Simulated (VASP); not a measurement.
# TiPd (P4/mmm) in VASP: a series of runs

The runs below take TiPd through single point, with PBEsol.

All numbers are computed with VASP 6.6.1; they aren't measurements. Logs are shortened: lines on timing, memory, paths and dates and some standing lists are left out, and cuts for length are marked.

## (1) The cell of the first run

It takes space group P4/mmm (No. 123, tetragonal). The conventional cell has a = 3.260 Å, b = 3.260 Å, c = 3.021 Å, α = 90.00°, β = 90.00°, γ = 90.00°. Ti (site symmetry 4/mmm) has 8 Pd at 2.76 Å and 6 Ti at 3.02 to 3.26 Å within 3.6 Å. Pd (site symmetry 4/mmm) has 8 Ti at 2.76 Å and 6 Pd at 3.02 to 3.26 Å within 3.6 Å.

## (2) Single point, PBEsol (strain +0.025 along x and y, -0.050 along z)

File INCAR:

```
PREC = Accurate ; ENCUT = 520
EDIFF = 1E-6 ; ISMEAR = 0
SIGMA = 0.15 ; LREAL = F
LASPH = T ; NELM = 80
ALGO = Fast ; ISIF = 2
LWAVE = F ; LCHARG = T
GGA = PS ; LELF = T
LVHAR = T ; NBANDS = 18
```

File KPOINTS:

```
regular mesh
0
Gamma
  16 16 16
```

File POSCAR:

```
TiPd
1.0
    3.2595000000      0.0000000000      0.0000000000
    0.0000000000      3.2595000000      0.0000000000
    0.0000000000      0.0000000000      3.0210000000
Ti Pd
1 1
Direct
    0.5000000000      0.5000000000      0.5000000000
    0.0000000000      0.0000000000      0.0000000000
```

Potentials or basis: VASP PAW PBE potentials, release 64 (Ti_sv, Pd).

Command:

```
$ cat potpaw_PBE.64/Ti_sv/POTCAR potpaw_PBE.64/Pd/POTCAR > POTCAR
$ mpirun -np 1 vasp_std > vasp.out
```

OUTCAR:

```text
PREC = Accurate
   ENCUT = 520
   EDIFF = 1E-6
   ISMEAR = 0
   LREAL = F
   LASPH = T
   NELM = 80
   ISIF = 2
   GGA = PS

 ion  position               nearest neighbor table
   1  0.500  0.500  0.500-   2 2.76   2 2.76   2 2.76   2 2.76   2 2.76   2 2.76   2 2.76   2 2.76

   2  0.000  0.000  0.000-   1 2.76   1 2.76   1 2.76   1 2.76   1 2.76   1 2.76   1 2.76   1 2.76

  LATTYP: Found a simple tetragonal cell.
 ALAT       =     3.2595000000
 C/A-ratio  =     0.9268292683

  Lattice vectors:

 A1 = (   3.2595000000,   0.0000000000,   0.0000000000)
 A2 = (   0.0000000000,   3.2595000000,   0.0000000000)
 A3 = (   0.0000000000,   0.0000000000,   3.0210000000)

Analysis of symmetry for initial positions (statically):
=====================================================================
 Subroutine PRICEL returns:
 Original cell was already a primitive cell.

 Routine SETGRP: Setting up the symmetry group for a
 simple tetragonal supercell.

 Subroutine GETGRP returns: Found 16 space group operations
 (whereof 16 operations were pure point group operations)
 out of a pool of 16 trial point group operations.

The static configuration has the point symmetry D_4h.

Analysis of symmetry for dynamics (positions and initial velocities):
=====================================================================
 Subroutine PRICEL returns:
 Original cell was already a primitive cell.

 Routine SETGRP: Setting up the symmetry group for a
 simple tetragonal supercell.

 Subroutine GETGRP returns: Found 16 space group operations
 (whereof 16 operations were pure point group operations)
 out of a pool of 16 trial point group operations.

The dynamic configuration has the point symmetry D_4h.

 Subroutine INISYM returns: Found 16 space group operations
 (whereof 16 operations are pure point group operations),
 and found     1 'primitive' translations

----------------------------------------------------------------------------------------

                                     Primitive cell

  volume of cell :      32.0961

  direct lattice vectors                    reciprocal lattice vectors
     3.259500000  0.000000000  0.000000000     0.306795521  0.000000000  0.000000000
     0.000000000  3.259500000  0.000000000     0.000000000  0.306795521  0.000000000
     0.000000000  0.000000000  3.021000000     0.000000000  0.000000000  0.331016220

  length of vectors
     3.259500000  3.259500000  3.021000000     0.306795521  0.306795521  0.331016220

  position of ions in fractional coordinates (direct lattice)
     0.500000000  0.500000000  0.500000000
     0.000000000  0.000000000  0.000000000

  ion indices of the primitive-cell ions
   primitive index   ion index
                 1           1
                 2           2

----------------------------------------------------------------------------------------

 KPOINTS: regular mesh

Automatic generation of k-mesh.
 Grid dimensions read from file:
 generate k-points for:   16   16   16

 Generating k-lattice:

  Cartesian coordinates                     Fractional coordinates (reciprocal lattice)
     0.019174720  0.000000000  0.000000000     0.062500000  0.000000000  0.000000000
     0.000000000  0.019174720  0.000000000     0.000000000  0.062500000  0.000000000
     0.000000000  0.000000000  0.020688514     0.000000000  0.000000000  0.062500000

  Length of vectors
     0.019174720  0.019174720  0.020688514

  Shift w.r.t. Gamma in fractional coordinates (k-lattice)
     0.000000000  0.000000000  0.000000000

 Subroutine IBZKPT returns following result:
 ===========================================

 Found    405 irreducible k-points:

 Following reciprocal coordinates:
            Coordinates               Weight
  0.000000  0.000000  0.000000      1.000000
  0.062500  0.000000  0.000000      4.000000
  0.125000  0.000000  0.000000      4.000000
  0.187500  0.000000  0.000000      4.000000
  0.250000  0.000000  0.000000      4.000000
  0.312500  0.000000  0.000000      4.000000
[... 16 lines left out ...]
  0.437500  0.125000  0.000000      8.000000
  0.500000  0.125000  0.000000      4.000000
 [... further k-points ...]
   k-points           NKPTS =    405   k-points in BZ     NKDIM =    405   number of bands    NBANDS=     18
   number of dos      NEDOS =    301   number of ions     NIONS =      2
   total plane-waves  NPLWV =  13824
   dimension x,y,z NGX =    24 NGY =   24 NGZ =   24
   dimension x,y,z NGXF=    48 NGYF=   48 NGZF=   48
   ions per type =               1   1
   NGX,Y,Z   is equivalent  to a cutoff of  12.24, 12.24, 13.21 a.u.
   NGXF,Y,Z  is equivalent  to a cutoff of  24.48, 24.48, 26.41 a.u.
 SYSTEM =  unknown system
   PREC   = accura    normal or accurate (medium, high low for compatibility)
   ISTART =      0    job   : 0-new  1-cont  2-samecut
   ICHARG =      2    charge: 1-file 2-atom 10-const
   ISPIN  =      1    spin polarized calculation?
   LNONCOLLINEAR =      F non collinear calculations
   LSORBIT =      F    spin-orbit coupling
   LASPH  =      T    aspherical Exc in radial PAW
   ENCUT  =  520.0 eV  38.22 Ry    6.18 a.u.   6.06  6.06  5.62*2*pi/ulx,y,z
   NELM   =     80;   NELMIN=  2; NELMDL= -5     # of ELM steps
   EDIFF  = 0.1E-05   stopping-criterion for ELM
   LREAL  =      F    real-space projection
   EDIFFG = 0.1E-04   stopping-criterion for IOM
   NSW    =      0    number of steps for IOM
   IBRION =     -1    ionic relax: 0-MD 1-quasi-New 2-CG
   NFREE  =      0    steps in history (QN), initial steepest desc. (CG)
   ISIF   =      2    stress and relaxation
   ISYM   =      2    0-nonsym 1-usesym 2-fastsym
   POTIM  = 0.5000    time-step for ionic-motion
   TEBEG  =    0.0;   TEEND  =   0.0 temperature during run
   PSTRESS=    0.0 pullay stress
   NELECT =      22.0000    total number of electrons
   NUPDOWN=      -1.0000    fix difference up-down
   EMIN   =  10.00;   EMAX   =-10.00  energy-range for DOS
   EFERMI =   0.00;   METHOD = LEGACY
   ISMEAR =     0;   SIGMA  =   0.15  broadening in eV -4-tet -1-fermi 0-gaus
   EFERMI_NEDOS =   21; number of points for ismear=-14 and -15
   IALGO  =     68    algorithm
   IMIX   =      4    mixing-type and parameters
     AMIX     =   0.40;   BMIX     =  1.00
     AMIX_MAG =   1.60;   BMIX_MAG =  1.00
  volume/ion in A,a.u.               =      16.05       108.30
  Fermi-wavevector in a.u.,A,eV,Ry     =   1.443438  2.727702 28.347922  2.083513
  Thomas-Fermi vector in A             =   2.561846
   LORBIT       =      0    0 simple, 1 ext, 2 COOP (PROOUT), +10 PAW based schemes
   GGA     = PS    functional components
   LHFCALC =     F    Hartree Fock is set to
   AEXX    =    0.0000 exact exchange contribution
   IVDW    =     0    specifies the selected vdW correction
   LEPSILON=     F    determine dielectric tensor
   LRPA    =     F    only Hartree local field effects (RPA)
 non-spin polarized calculation
 RMM-DIIS sequential band-by-band and
 Gauss-broadening in eV      SIGMA  =   0.15
  energy-cutoff  :      520.00
  volume of cell :       32.10
 maximum number of plane-waves:       880
   NGX = 13   NGY = 13   NGZ = 11

 number of electron      22.0000007 magnetization

 Free energy of the ion-electron system (eV)
  ---------------------------------------------------
  ext. energy  EPLUGINS =         0.00000000
  ---------------------------------------------------
  free energy    TOTEN  =       -15.25644745 eV

  energy without entropy =      -15.22234857  energy(sigma->0) =      -15.23939801

 E-fermi :   9.5025     XC(G=0): -12.4547

 val. band max:        9.5023757270   @ k =   0.2500   0.1250   0.1250
 cond. band min:       9.5055818225   @ k =   0.3125   0.3125   0.3750
 fundamental gap:      0.0032060955
 Fermi energy:         9.5024870221

 k-point     1 :       0.0000    0.0000    0.0000
  band No.  band energies     occupation
      1     -47.7767      2.00000
      2     -24.0721      2.00000
      3     -24.0721      2.00000
      4     -23.9193      2.00000
      5       2.1820      2.00000
      6       4.3808      2.00000
[... 10 lines left out ...]
     17      16.7028      0.00000
     18      19.0124      0.00000

 k-point     2 :       0.0625    0.0000    0.0000
  band No.  band energies     occupation
      1     -47.7763      2.00000
      2     -24.0770      2.00000
      3     -24.0719      2.00000
      4     -23.9190      2.00000
      5       2.2491      2.00000
      6       4.4163      2.00000
[... 10 lines left out ...]
     17      16.8936      0.00000
     18      19.1667      0.00000

 k-point     3 :       0.1250    0.0000    0.0000
  band No.  band energies     occupation
      1     -47.7751      2.00000
      2     -24.0911      2.00000
      3     -24.0713      2.00000
      4     -23.9183      2.00000
      5       2.4467      2.00000
      6       4.5043      2.00000
[... 10 lines left out ...]
     17      17.4183      0.00000
     18      19.6082      0.00000

 k-point     4 :       0.1875    0.0000    0.0000
  band No.  band energies     occupation
      1     -47.7732      2.00000
      2     -24.1121      2.00000
      3     -24.0704      2.00000
      4     -23.9173      2.00000
      5       2.7640      2.00000
      6       4.6163      2.00000
[... 10 lines left out ...]
     17      18.1833      0.00000
     18      20.2870      0.00000

 k-point     5 :       0.2500    0.0000    0.0000
  band No.  band energies     occupation
      1     -47.7711      2.00000
      2     -24.1368      2.00000
      3     -24.0693      2.00000
      4     -23.9161      2.00000
      5       3.1790      2.00000
      6       4.7552      2.00000
[... 10 lines left out ...]
     17      19.1099      0.00000
     18      21.1475      0.00000

 k-point     6 :       0.3125    0.0000    0.0000
  band No.  band energies     occupation
      1     -47.7689      2.00000
      2     -24.1614      2.00000
      3     -24.0683      2.00000
      4     -23.9149      2.00000
      5       3.6498      2.00000
      6       4.9091      2.00000
[... 10 lines left out ...]
     17      20.1442      0.00000
     18      22.1409      0.00000

 k-point     7 :       0.3750    0.0000    0.0000
  band No.  band energies     occupation
      1     -47.7671      2.00000
      2     -24.1822      2.00000
      3     -24.0674      2.00000
      4     -23.9139      2.00000
      5       4.1001      2.00000
      6       5.0574      2.00000
[... 10 lines left out ...]
     17      21.2446      0.00000
     18      23.2271      0.00000

 k-point     8 :       0.4375    0.0000    0.0000
  band No.  band energies     occupation
      1     -47.7659      2.00000
      2     -24.1961      2.00000
      3     -24.0668      2.00000
      4     -23.9133      2.00000
      5       4.4205      2.00000
      6       5.1707      2.00000
[... 10 lines left out ...]
     17      22.3597      0.00000
     18      24.1393      0.00000
[... 229 lines left out ...]
     17      17.0446      0.00000
     18      20.7174      0.00000

 k-point    20 :       0.2500    0.1250    0.0000
  band No.  band energies     occupation
      1     -47.7696      2.00000
      2     -24.1350      2.00000
      3     -24.0870      2.00000
      4     -23.9149      2.00000
      5       3.3821      2.00000
      6       4.8235      2.00000
[... 10 lines left out ...]
     17      17.8064      0.00000
     18      21.4972      0.00000

 k-point    21 :       0.3125    0.1250    0.0000
  band No.  band energies     occupation
      1     -47.7675      2.00000
      2     -24.1590      2.00000
      3     -24.0855      2.00000
      4     -23.9135      2.00000
      5       3.8087      2.00000
      6       4.9590      2.00000
[... 10 lines left out ...]
     17      18.6392      0.00000
     18      22.4184      0.00000

 k-point    22 :       0.3750    0.1250    0.0000
  band No.  band energies     occupation
      1     -47.7658      2.00000
      2     -24.1794      2.00000
      3     -24.0843      2.00000
      4     -23.9124      2.00000
      5       4.2074      2.00000
      6       5.0977      2.00000
[... 10 lines left out ...]
     17      19.4842      0.00000
     18      22.9837      0.00000

 k-point    23 :       0.4375    0.1250    0.0000
  band No.  band energies     occupation
      1     -47.7646      2.00000
      2     -24.1930      2.00000
      3     -24.0835      2.00000
      4     -23.9116      2.00000
      5       4.4919      2.00000
      6       5.2319      2.00000
[... 10 lines left out ...]
     17      20.2910      0.00000
     18      22.1654      0.00000

 k-point    24 :       0.5000    0.1250    0.0000
  band No.  band energies     occupation
      1     -47.7642      2.00000
      2     -24.1977      2.00000
      3     -24.0832      2.00000
      4     -23.9114      2.00000
      5       4.5944      2.00000
      6       5.3516      2.00000
[... 10 lines left out ...]
     17      20.8087      0.00000
     18      21.6568      0.00000

 [... further k-points ...]

------------------------ aborting loop because EDIFF is reached ----------------------------------------

  FORCE on cell =-STRESS in cart. coord.  units (eV):
  Direction    XX          YY          ZZ          XY          YZ          ZX
  --------------------------------------------------------------------------------------
  -------------------------------------------------------------------------------------
  Total       -1.2537216     -1.2537216     -1.7431828      0.0000000      0.0000000     -0.0000000
  in kB      -62.5833794    -62.5833794    -87.0163394      0.0000000      0.0000000     -0.0000000
  external PRESSURE =     -70.7276994 kB  Pullay stress =       0.0000000 kB

 VOLUME and BASIS-vectors are now :
 -----------------------------------------------------------------------------
  energy-cutoff  :      520.00
  volume of cell :       32.10
      direct lattice vectors                 reciprocal lattice vectors
     3.259500000  0.000000000  0.000000000     0.306795521  0.000000000  0.000000000
     0.000000000  3.259500000  0.000000000     0.000000000  0.306795521  0.000000000
     0.000000000  0.000000000  3.021000000     0.000000000  0.000000000  0.331016220

 POSITION                                       TOTAL-FORCE (eV/Angst)
 -----------------------------------------------------------------------------------
      1.62975      1.62975      1.51050         0.000000      0.000000      0.000000
      0.00000      0.00000      0.00000         0.000000      0.000000      0.000000
 -----------------------------------------------------------------------------------
    total drift:                                0.000000      0.000000     -0.000000

  FREE ENERGIE OF THE ION-ELECTRON SYSTEM (eV)
  ---------------------------------------------------
  free  energy   TOTEN  =       -15.2564474499 eV

  energy  without entropy=      -15.2223485664  energy(sigma->0) =      -15.23939801
```

It took 1.7 min on 1 thread of Intel Xeon 6975P-C (Granite Rapids), shared host; peak memory 0.34 GiB.

What came out:

```
Free energy            : -15.2564 eV
Pressure               : -7.1 GPa
Band gap on the k mesh : zero (bands 11 and 12 overlap by 2.12 eV)
```

Caveat: the cell differs from its parent crystal (strain +0.025 along x and y, -0.050 along z); the cell stands under tension; the PAW data sets were made with another functional, which shifts forces and pressure a little.

(Continued in part 2 of 2.)
